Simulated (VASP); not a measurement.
Here is a VASP 6.6.1 calculation.

INCAR

```
ALGO = Fast
DIPOL = 0.5 0.5 0.500
EDIFF = 1E-6
ENCUT = 520
GGA = RP
IDIPOL = 3
ISIF = 2
ISMEAR = -1
LASPH = True
LCHARG = True
LDIPOL = True
LELF = True
LREAL = False
LVACPOTAV = True
LVHAR = True
LWAVE = False
NELM = 60
PREC = Accurate
SIGMA = 0.05
```

File KPOINTS:

```
k-points
0
Gamma
  8 8 1
```

The input POSCAR:

```
Os4Ru3
1.0
    2.7270104592      0.0000000000      0.0000000000
   -1.3635052296      2.3616603341      0.0000000000
    0.0000000000      0.0000000000     27.9009601800
Os Ru
4 3
Direct
    0.6666666700      0.3333333400      0.2688079533
    0.6666666700      0.3333333400      0.4229359844
    0.6666666700      0.3333333400      0.5770640156
    0.6666666700      0.3333333400      0.7311920467
    0.3333333300      0.6666666600      0.3458719688
    0.3333333300      0.6666666600      0.5000000000
    0.3333333300      0.6666666600      0.6541280312
```

Potentials or basis: VASP PAW PBE potentials, release 64 (Os, Ru_pv).

Launch:

```console
$ cat potpaw_PBE.64/Os/POTCAR potpaw_PBE.64/Ru_pv/POTCAR > POTCAR
$ mpirun -np 1 vasp_std > vasp.out
```

(1) Predict the work function of the upper face.

(2) Estimate the work function of the lower face.

(3) What does it give for the band gap on the k mesh?

Answers

(1) 5.26 eV.

(2) 5.26 eV.

(3) none (metal or under the smearing width).

The VASP run behind this took 1.9 min (wall time) on one MPI rank of AMD EPYC 9R45 (Zen 5). The host was shared with other jobs, which can slow a run.
